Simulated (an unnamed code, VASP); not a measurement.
## Cross-check of SnS2 (Berndtite-2T) between VASP and the unnamed code

Aim: how closely do two programs agree when they are given the same cell, functional and k mesh? Of the first pair: The cell is taken from a series of runs on this material, whose earlier steps may have relaxed, scaled, displaced or heated it; both programs get it as it stands.

Method: plane waves, with VASP 6.6.1 beside it; PBEsol, in the unnamed code.

## (1) The structure

Symmetry: P-3m1, No. 164, trigonal system. The conventional cell has a = 3.651 Å, b = 3.651 Å, c = 6.070 Å, α = 90.00°, β = 90.00°, γ = 120.00°. Nearest to Sn lie 6 S at 2.57 Å. Nearest to S lie 3 Sn at 2.57 Å. Farther neighbours and most contacts between anions are not listed.

## (2) VASP: relaxation of cell and atoms, PBEsol, pair 1

The relaxed volume is the usual yardstick between codes: in a stiff, nearly cubic crystal its relative difference is about their pressure difference at one cell divided by the bulk modulus.

Lines of VASP's logs that name or quote its potential files are left out.

Contents of INCAR:

```
SYSTEM = SnS2
PREC = Accurate
ENCUT = 500
EDIFF = 1E-07
NELM = 120
ISMEAR = 0
SIGMA = 0.01
LREAL = .FALSE.
ALGO = Normal
GGA = PS
NBANDS = 19
LORBIT = 11
LWAVE = .FALSE.
LCHARG = .FALSE.
ISIF = 3
IBRION = 2
NSW = 80
EDIFFG = -0.005
LASPH = .TRUE.
GGA_COMPAT = .FALSE.
NELMIN = 4
EFERMI = MIDGAP
KPAR = 2
```

Contents of POSCAR:

```
SnS2
1.0
    3.6509780000      0.0000000000      0.0000000000
   -1.8254890000      3.1618390000      0.0000000000
    0.0000000000      0.0000000000      6.0699050000
Sn S
1 2
Direct
    0.0000000000      0.0000000000      0.0000000000
    0.3333333860      0.6666667721      0.2428275237
    0.6666666140      0.3333332279      0.7571724763
```

Contents of KPOINTS:

```
Automatic mesh
0
Gamma
12 12 6
0 0 0
```

PAW data sets: Sn_d and S (PBE family, release 64).

The run is started by

```
$ mpirun -np 2 vasp_std
```

Numbers of over 12 decimals in the logs are rounded to 6 here.

The log of the run:

```text
[banner, memory and clock lines left out]
running    2 mpi-ranks, on    1 nodes
 distrk:  each k-point on    1 cores,    2 groups
 distr:  one band on    1 cores,    1 groups

 POSCAR found type information on POSCAR SnS
 POSCAR found :  2 types and       3 ions
|                                                                             |
|               ----> ADVICE to this user running VASP <----                  |
|                                                                             |
|     You enforced a specific xc type in the INCAR file but a different       |
|     [... a line on the potential file left out ...]
|     I HOPE YOU KNOW WHAT YOU ARE DOING!                                     |
|                                                                             |

 LDA part: xc-table for (Slater+PW92), standard interpolation
 POSCAR, INCAR and KPOINTS ok, starting setup
 FFT: planning ... GRIDC
 FFT: planning ... GRID_SOFT
 FFT: planning ... GRID
 WAVECAR not read
 entering main loop
       N       E                     dE             d eps       ncg     rms          rms(c)
DAV:   1     0.206586043004E+03    0.20659E+03   -0.12284E+04  3886   0.158E+03
DAV:   2     0.966111443326E+01   -0.19692E+03   -0.19032E+03  4094   0.394E+02
DAV:   3    -0.138717910111E+02   -0.23533E+02   -0.22903E+02  4737   0.120E+02
DAV:   4    -0.147062153716E+02   -0.83442E+00   -0.83262E+00  4639   0.236E+01
DAV:   5    -0.147304993429E+02   -0.24284E-01   -0.24281E-01  5611   0.409E+00    0.848E+00
DAV:   6    -0.143087638996E+02    0.42174E+00   -0.84980E-01  5826   0.109E+01    0.590E+00
DAV:   7    -0.142753229015E+02    0.33441E-01   -0.26522E-01  5081   0.368E+00    0.157E+00
DAV:   8    -0.142721873445E+02    0.31356E-02   -0.27567E-02  5174   0.169E+00    0.617E-01
DAV:   9    -0.142722006484E+02   -0.13304E-04   -0.21564E-03  4368   0.358E-01    0.146E-01
DAV:  10    -0.142721983149E+02    0.23335E-05   -0.29039E-04  5085   0.116E-01    0.725E-02
DAV:  11    -0.142722223161E+02   -0.24001E-04   -0.42345E-05  4210   0.396E-02    0.140E-02
DAV:  12    -0.142722235537E+02   -0.12377E-05   -0.22208E-06  5006   0.110E-02    0.118E-02
DAV:  13    -0.142722247788E+02   -0.12251E-05   -0.20852E-06  4184   0.949E-03    0.273E-03
DAV:  14    -0.142722247813E+02   -0.24143E-08   -0.92285E-08  3817   0.201E-03
   1 F= -.14272225E+02 E0= -.14272225E+02  d E =-.142722E+02
[...]
2 F= -.14272233E+02 E0= -.14272233E+02  d E =-.860682E-05
[...]
3 F= -.14272239E+02 E0= -.14272239E+02  d E =-.145038E-04
[...]
4 F= -.14272244E+02 E0= -.14272244E+02  d E =-.497960E-05
 trial-energy change:   -0.000005  1 .order   -0.000005   -0.000007   -0.000004
 step:   2.0584(harm=  2.0584)  dis= 0.00086  next Energy=   -14.272247 (dE=-0.754E-05)
 bond charge predicted
       N       E                     dE             d eps       ncg     rms          rms(c)
DAV:   1    -0.142722548413E+02   -0.10637E-04   -0.64546E-04  4682   0.245E-01    0.185E-02
DAV:   2    -0.142722484052E+02    0.64360E-05   -0.36886E-05  4966   0.640E-02    0.888E-03
DAV:   3    -0.142722464109E+02    0.19943E-05   -0.45514E-06  5115   0.304E-02    0.348E-03
DAV:   4    -0.142722464645E+02   -0.53604E-07   -0.47324E-07  3721   0.809E-03
   5 F= -.14272246E+02 E0= -.14272246E+02  d E =-.717944E-05
 curvature:  -1.21 expect dE=-0.387E-05 dE for cont linesearch -0.169E-10
 trial: gam= 0.35343 g(F)=  0.280E-06 g(S)=  0.291E-05 ort =-0.110E-07 (trialstep = 0.115E+01)
 search vector abs. value=  0.427E-05
 reached required accuracy - stopping structural energy minimisation
```

From OUTCAR (step 2):

```text
ion  position               nearest neighbor table
   1  0.000  0.000  0.000-   2 2.57   3 2.57   3 2.57   2 2.57   3 2.57   2 2.57
   2  0.333  0.667  0.243-   1 2.57   1 2.57   1 2.57
   3  0.667  0.333  0.757-   1 2.57   1 2.57   1 2.57

  LATTYP: Found a hexagonal cell.
 ALAT       =     3.6509780000
 C/A-ratio  =     1.6625422010

 Subroutine GETGRP returns: Found 12 space group operations
 (whereof 12 operations were pure point group operations)

The static configuration has the point symmetry D_3d.

 Found    100 irreducible k-points:

   k-points           NKPTS =    100   k-points in BZ     NKDIM =    100   number of bands    NBANDS=     19

   dimension x,y,z NGX =    28 NGY =   28 NGZ =   48
   dimension x,y,z NGXF=    56 NGYF=   56 NGZF=   96

   ENCUT  =  500.0 eV  36.75 Ry    6.06 a.u.   6.66  6.66 11.07*2*pi/ulx,y,z

   NELECT =      26.0000    total number of electrons

 k-points in reciprocal lattice and weights: Automatic mesh
   0.00000000  0.00000000  0.00000000       0.001
   0.08333333  0.00000000  0.00000000       0.007
   0.16666667  0.00000000  0.00000000       0.007
   0.25000000  0.00000000  0.00000000       0.007
   0.33333333  0.00000000  0.00000000       0.007
   0.41666667  0.00000000  0.00000000       0.007
   0.50000000  0.00000000  0.00000000       0.003
   0.08333333  0.08333333  0.00000000       0.007
   0.16666667  0.08333333  0.00000000       0.014
[...]
0.33333333  0.25000000  0.50000000       0.014
   0.33333333  0.33333333  0.50000000       0.002

 average (electrostatic) potential at core
       1-101.9151       2 -86.1862       3 -86.1862

 E-fermi :   4.8938

 k-point     1 :       0.0000    0.0000    0.0000
  band No.  band energies     occupation
    ...
      9       3.6495      2.00000
     10       3.6495      2.00000
     11       3.9660      2.00000
     12       3.9660      2.00000
     13       4.1107      2.00000
     14       6.1576      0.00000
     15       7.8369      0.00000
     16       9.6224      0.00000
     17       9.6224      0.00000
     18      12.8872      0.00000
    ...

 k-point     2 :       0.0833    0.0000    0.0000
  band No.  band energies     occupation
    ...
      9       2.9446      2.00000
     10       3.3698      2.00000
     11       3.6600      2.00000
     12       4.0921      2.00000
     13       4.1207      2.00000
     14       6.6150      0.00000
     15       8.2544      0.00000
     16       9.4029      0.00000
     17       9.7804      0.00000
     18      13.0101      0.00000
    ...

 k-point     3 :       0.1667    0.0000    0.0000
  band No.  band energies     occupation
    ...
      9       1.7987      2.00000
     10       2.9008      2.00000
     11       2.9093      2.00000
     12       4.0971      2.00000
     13       4.1586      2.00000
     14       7.0930      0.00000
     15       8.6400      0.00000
     16       9.6932      0.00000
     17      10.1371      0.00000
     18      12.0841      0.00000
    ...

  Total        0.0062258      0.0062258     -0.0101850     -0.0000000     -0.0000000      0.0000000
  in kB        0.1425425      0.1425424     -0.2331903     -0.0000000     -0.0000000      0.0000000
  external PRESSURE =       0.0172982 kB  Pullay stress =       0.0000000 kB

  energy-cutoff  :      500.00
  volume of cell :       69.98
      direct lattice vectors                 reciprocal lattice vectors
     3.648935076 -0.000000000  0.000000000     0.274052560  0.158224354 -0.000000000
    -1.824467538  3.160069777 -0.000000000     0.000000000  0.316448709 -0.000000000
     0.000000000  0.000000000  6.068716568     0.000000000  0.000000000  0.164779487

 POSITION                                       TOTAL-FORCE (eV/Angst)
 -----------------------------------------------------------------------------------
      0.00000      0.00000      0.00000        -0.000000     -0.000000      0.000000
     -0.00000      2.10671      1.47453         0.000000      0.000000      0.001704
      1.82447      1.05336      4.59419        -0.000000     -0.000000     -0.001704
 -----------------------------------------------------------------------------------
    total drift:                                0.000000      0.000000     -0.000000

  FREE ENERGIE OF THE ION-ELECTRON SYSTEM (eV)
  ---------------------------------------------------
  free  energy   TOTEN  =       -14.2722464645 eV

  energy  without entropy=      -14.2722464645  energy(sigma->0) =      -14.27224646

 reached required accuracy - stopping structural energy minimisation

 total charge
# of ion       s       p       d       tot
------------------------------------------
    1        1.021   1.058  10.149  12.227
    2        1.360   2.314   0.000   3.674
    3        1.360   2.314   0.000   3.674
--------------------------------------------------
tot          3.741   5.686  10.149  19.576

[... 3 further parts left out ...]
```

The run keeps the 12 symmetry operations of its start, so it cannot find a distortion of lower symmetry.

## (3) the unnamed code: relaxation of cell and atoms, PBEsol, pair 1

The unnamed code runs on its default PAW (the set named soft_2) files.

The same cell, functional and mesh now go to the unnamed code, which takes its cutoff from its data sets.

Contents of input.yaml:

```yaml
crystal:
  lattice:
    - [3.6509775816, 0.0, 0.0]
    - [-1.8254887908, 3.1618393343, 0.0]
    - [0.0, 0.0, 6.0699051329]
  atoms:
    - { symbol: Sn, position: [0.0, 0.0, 0.0] }
    - { symbol: S, position: [0.3333333333, 0.6666666667, 0.2428275382] }
    - { symbol: S, position: [0.6666666667, 0.3333333333, 0.7571724618] }
kpoints:
  mp_grid: { grid: [12, 12, 6] }
hamiltonian:
  xc: pbesol
scf:
  occupations: { method: fixed }
output:
  forces: true
  stress: true
  eigenvalues: true
  write_density: true
  write_potential: true
  elf: true
  volumetric_format: npy
relax:
  adjacent_minimum: "off"
  f_tol: 0.001
  max_steps: 60
  cell: { stress_tol: 0.01 }
```

The run is started by

```
$ dft run input.yaml --threads 8 --pin off --max-ram 16384MiB --backend cpu --events-out ev --progress --plain --runs-dir out
```

The log of the run:

```text
Engine: dft, aarch64-unknown-linux-gnu
Pseudopotentials: kind: paw
Pseudopotential: Sn, paw, valence charge 14, recommended cutoff 420 eV (normal), Sn.paw
Pseudopotential: S, paw, valence charge 6, recommended cutoff 420 eV (normal), S.paw
Functional definition: PBEsol
  exchange = pbesol_x
  correlation = pbesol_c
Crystal: 3 atoms, lattice volume = 70.070 Å³
Basis set: ecut = 420 eV, 1341 PW (Γ), exchange–correlation on 50×50×90 points (8 copies of the dense FFT grid, shifted against one another)
Bands: 17, of which v1, the nominal top of the filled ones, is band 13 counted from 1 (12 counted from 0)
Symmetry: 12 space group operations
Space group: P-3m1 (ITA 164), of the structure as read, at distance tolerance 4.1e-5 Å
k-points: 100 of 864
Non-local potential: Sn, projectors of the file, l = 0: 2, l = 1: 2, l = 2: 2, l = 3: 2
Non-local potential: S, projectors of the file, l = 0: 2, l = 1: 2, l = 2: 2
PAW form: soft (Blöchl's): semilocal exchange-correlation on the pseudo side does not see the compensation charge
PAW frozen core: Sn, regenerated for the run's functional, and the local potential with it (the file was generated under x = pbe(κ = 0.804, μ = 0.219515), c = pbe(β = 0.066725))
PAW frozen core: S, regenerated for the run's functional, and the local potential with it (the file was generated under x = pbe(κ = 0.804, μ = 0.219515), c = pbe(β = 0.066725))
PAW one-centre angular grid: Sn, 590 points (default); XC on 64 Gauss nodes
PAW one-centre angular grid: S, 110 points (default); XC on 64 Gauss nodes
Initial density: superposition of atomic densities (neutral atoms: chi_scale 0, normalization atom), corrected by the library's trained network
Initial wavefunctions: pseudopotential atomic-orbital guess
Functional: x = pbesol(κ = 0.804, μ = 0.123457), c = pbesol(β = 0.046)
SCF iter   1: F=—  HF=-7720.841261 eV  |F-HF|=—  |Δ(HF+E_count)|=         —  Δρ=4.71e-3  dr2=2.44e-2  ethr=1.77e-3  ⟨swp⟩=5.0  Hψ=7980  notcnv=0  defer=188
preconditioner: auto → Resta (q_TF=auto, 2.313 Å⁻¹)  ε∞=3.0  [insulator: Δε(μ)=1.393 eV  Ē_g=15.958 eV  n_scr=22 (ndim 8)  ℏωp=22.6 eV  f_vac=0.032  ε∞_Penn≈3.0]
SCF iter   2: F=—  HF=-7720.833549 eV  |F-HF|=—  |Δ(HF+E_count)|=   7.71e-3  Δρ=1.76e-3  dr2=2.43e-3  ethr=9.40e-5  ⟨swp⟩=2.6  Hψ=3125  notcnv=0  defer=196
SCF iter   3: F=—  HF=-7720.833023 eV  |F-HF|=—  |Δ(HF+E_count)|=   5.26e-4  Δρ=4.75e-4  dr2=1.38e-4  ethr=9.34e-6  ⟨swp⟩=2.0  Hψ=3204  notcnv=0  defer=196
SCF iter   4: F=—  HF=-7720.833054 eV  |F-HF|=—  |Δ(HF+E_count)|=   3.10e-5  Δρ=1.82e-4  dr2=2.29e-5  ethr=5.30e-7  ⟨swp⟩=2.0  Hψ=3001  notcnv=0  defer=196
SCF iter   5: F=—  HF=-7720.833089 eV  |F-HF|=—  |Δ(HF+E_count)|=   3.50e-5  Δρ=2.71e-5  dr2=5.41e-7  ethr=8.83e-8  ⟨swp⟩=2.0  Hψ=2208  notcnv=0  defer=8
SCF iter   6: F=-7720.833090 eV  HF=-7720.833090 eV  |F-HF|=7.16e-8  |Δ(HF+E_count)|=   1.09e-6  Δρ=5.77e-6  dr2=2.71e-8  ethr=3.85e-10  ⟨swp⟩=11.7  Hψ=14705  notcnv=0
SCF 1 converged in 6 iterations: F = -7720.833090 eV  dr2 = 2.71e-8
  greatest PAW one-centre occupation: 0.994 electrons in one spin orbital (limit 2), on the Sn atom at site 0 (counted from 0), in its partial waves of l = 2
relax step   1: F+E_penalty+E_count = -7720.83309005 eV  Δ(F+E_penalty+E_count) = +0.000e0 eV  max|allowed force component| = 7.947e-4 eV/Å  Δτ_max = 0.0000 Å  P = +0.002 GPa  Ω = 70.070 Å³  (6 SCF iters, dr2 threshold 1.00e-7 eV, accepted)
Initial density: handed on by an earlier stage of this run
Initial wavefunctions: pseudopotential atomic-orbital guess (no wavefunctions were taken with the density)
iter 1 solved again at ethr=3.45e-7 eV; its pass at ethr=3.10e-3 eV (dr2=8.98e-5 eV) is discarded
SCF iter   1: F=—  HF=-7720.833072 eV  |F-HF|=—  |Δ(HF+E_count)|=         —  Δρ=5.75e-6  dr2=2.65e-8  ethr=3.45e-7  ⟨swp⟩=3.3  Hψ=12691  notcnv=0  defer=195
eigensolver tolerance schedule: the retry pair's looser diagonalisation over-reported the residual by 3392.30 of it (diagonalisation noise at 0.61 of the residual, at the tolerance the schedule requests for it); recorded, not acted on — ethr = c·dr2/N_el stays at c = 1.0e-1
preconditioner: auto → Resta (q_TF=auto, 2.313 Å⁻¹)  ε∞=3.0  [insulator: Δε(μ)=1.437 eV  Ē_g=15.974 eV  n_scr=22 (ndim 8)  ℏωp=22.6 eV  f_vac=0.030  ε∞_Penn≈3.0]
SCF iter   2: F=—  HF=-7720.833090 eV  |F-HF|=—  |Δ(HF+E_count)|=   1.84e-5  Δρ=3.70e-6  dr2=1.22e-8  ethr=1.02e-10  ⟨swp⟩=2.8  Hψ=3209  notcnv=0  defer=188
SCF iter   3: F=—  HF=-7720.833090 eV  |F-HF|=—  |Δ(HF+E_count)|=   4.20e-8  Δρ=2.02e-6  dr2=2.12e-9  ethr=4.68e-11  ⟨swp⟩=2.0  Hψ=3000  notcnv=0  defer=188
SCF iter   4: F=—  HF=-7720.833090 eV  |F-HF|=—  |Δ(HF+E_count)|=  5.20e-10  Δρ=9.24e-7  dr2=4.43e-10  ethr=8.15e-12  ⟨swp⟩=2.2  Hψ=2694  notcnv=0  defer=188
SCF iter   5: F=—  HF=-7720.833090 eV  |F-HF|=—  |Δ(HF+E_count)|=  1.40e-10  Δρ=3.47e-7  dr2=6.70e-11  ethr=1.70e-12  ⟨swp⟩=2.0  Hψ=2966  notcnv=0  defer=188
SCF iter   6: F=—  HF=-7720.833090 eV  |F-HF|=—  |Δ(HF+E_count)|=  2.09e-11  Δρ=1.34e-7  dr2=7.05e-12  ethr=1.00e-12  ⟨swp⟩=1.7  Hψ=2547  notcnv=0  defer=188
SCF iter   7: F=-7720.833090 eV  HF=-7720.833090 eV  |F-HF|=3.64e-12  |Δ(HF+E_count)|=  1.82e-12  Δρ=1.33e-8  dr2=1.13e-13  ethr=1.00e-12  ⟨swp⟩=7.7  Hψ=11013  notcnv=0
SCF 2 converged in 7 iterations: F = -7720.833090 eV  dr2 = 1.13e-13
relax step   2: F+E_penalty+E_count = -7720.83309006 eV  Δ(F+E_penalty+E_count) = -1.391e-8 eV  max|allowed force component| = 7.918e-4 eV/Å  Δτ_max = 0.0000 Å  P = +0.002 GPa  Ω = 70.070 Å³  stress off target by 5.25e-3 GPa  SCF on the basis re-selected at this cell (its energy is not comparable with the rows above)  (7 SCF iters)
basis re-selected at this cell: Δ(F+E_penalty+E_count) = -1.391e-8 eV, ΔP = +0.000 GPa vs the last step (what re-selecting the basis moved, of the pressure what is left beyond the Pulay correction that the steps carried, after the strain that the cell walked since its last selection, with what the two solves' SCF thresholds leave and, on support functions, any second-order correction that the steps lacked; it is no m [...]
SCF converged after 7 iterations
Free energy (F): -7720.833090 eV
Harris-Foulkes:  -7720.833090 eV  (|F-HF|=3.64e-12)
Internal energy: -7720.833090 eV  (E = F + TS)
E sigma→0 (E₀):  -7720.833090 eV
Fermi energy:    5.922139 eV
--- Per-component energies (eV) ---
  E_band       = -130.851732
  E_kinetic    = 400.450550
  E_local      = -1683.886625  (includes V_loc(G=0)·N_el)
  E_nonlocal   = 29.116328
  E_hartree    = 883.475882
  E_xc         = -569.335047
  E_vxc        = -269.347671  (∫ρ·V_xc dr)
  E_paw        = -5239.552751  (= ΣΔE_a)
  E_vpaw       = -374.136081  (= ΣTr[D̂ρ^β])
  E_aug_tail   = 0.000003  (compensation charges beyond the density's cutoff)
  E_ewald      = -1541.510168
  E_core_change = 0.408738  (= ΣΔE_core)
  E_smearing   = -0.000000  (= −TS)
  E_closure    = -0.000000  (closes the sum)
  Σ components = -7720.833090   (vs F -7720.833090, Δ=0.00e0)
--- Forces (eV/Å), atoms counted from 1 ---
  atom   1  Sn    -0.00000000    -0.00000000     0.00000000
  atom   2  S      0.00000000     0.00000000     0.00079183
  atom   3  S     -0.00000000    -0.00000000    -0.00079183
  max |Σ_I F_I| component: 5.18e-31 eV/Å
--- Stress (GPa, compression-positive) ---
        0.000708      -0.000000       0.000000
        0.000000       0.000708       0.000000
        0.000000       0.000000       0.005248
  P = ⅓ Tr σ = 0.0022 GPa (0.022 kbar)
--- Band table (eV; the first three rows and the last of 100) ---
  k-point 0: bands = [... 9 lower, 5.3946, 5.7111, 5.7111, 5.8762, 7.8806, 9.5685, 11.3485, 11.3485]
  k-point 1: bands = [... 9 lower, 5.3768, 5.4015, 5.7378, 5.7378, 8.2384, 9.5838, 11.2996, 11.2996]
  k-point 2: bands = [... 9 lower, 5.3472, 5.3472, 5.7851, 5.7851, 8.7448, 9.6108, 11.2053, 11.2053]
  k-point 99: bands = [... 9 lower, 2.0096, 2.4850, 5.5839, 5.5839, 8.9338, 11.3290, 11.3290, 13.0729]
--- Relaxed structure (1 steps of the walk, 1 accepted, 1 SCFs on fresh bases) ---
  F+E_penalty+E_count = -7720.83309006 eV   max|allowed force component| = 7.918e-4 eV/Å   (the final SCF, on the basis selected at the relaxed cell)
  cell:  # Å, volume = 70.0698 Å³
    - [3.650978, 0.0, 0.0]
    - [-1.825489, 3.161839, 0.0]
    - [0.0, 0.0, 6.0699051329]
  atoms:
    - { symbol: Sn, position: [0.0, 0.0, 0.0] }
    - { symbol: S, position: [0.333333, 0.666667, 0.242828] }
    - { symbol: S, position: [0.666667, 0.333333, 0.757172] }
```

Run time: 4.7 s. Hardware: 8 threads of Arm Neoverse N1, shared host; peak memory 0.48 GiB.

## (4) Comparison

Known differences besides the potentials themselves: fixed occupations in the unnamed code, narrow Gaussian smearing in VASP; the cutoff is 420 eV in the unnamed code and 500 eV in VASP; the unnamed code makes its cores anew for this functional, VASP keeps those of its PBE data sets; the unnamed code adds a Pulay correction to the stress that steers its cell, VASP none. Total energies have different zeros and are not compared.

Compared:

```
                                         quantity  unnamed  VASP  difference
                                      volume (Å³)   70.07  69.98     +0.13 %
edge a after relaxation, in the typed setting (Å)   3.651  3.649     +0.06 %
edge c after relaxation, in the typed setting (Å)   6.070  6.069     +0.02 %
```

(Continued in part 2 of 2.)

[Lines on the potential files, build, host, timing and source positions are cut from VASP's logs without a mark.]

[Logs are printed without paths, hosts, clocks, repeated set-up lines and the standing remarks that a program may print on its own settings, such as how far it seeks lower states.]

[Hosts, paths, dates, database ids (printed as entryN), source tags and the programs' standing remarks are cut or masked in the printed files.]

[VASP runs that did not converge can be left out without a line of their own.]
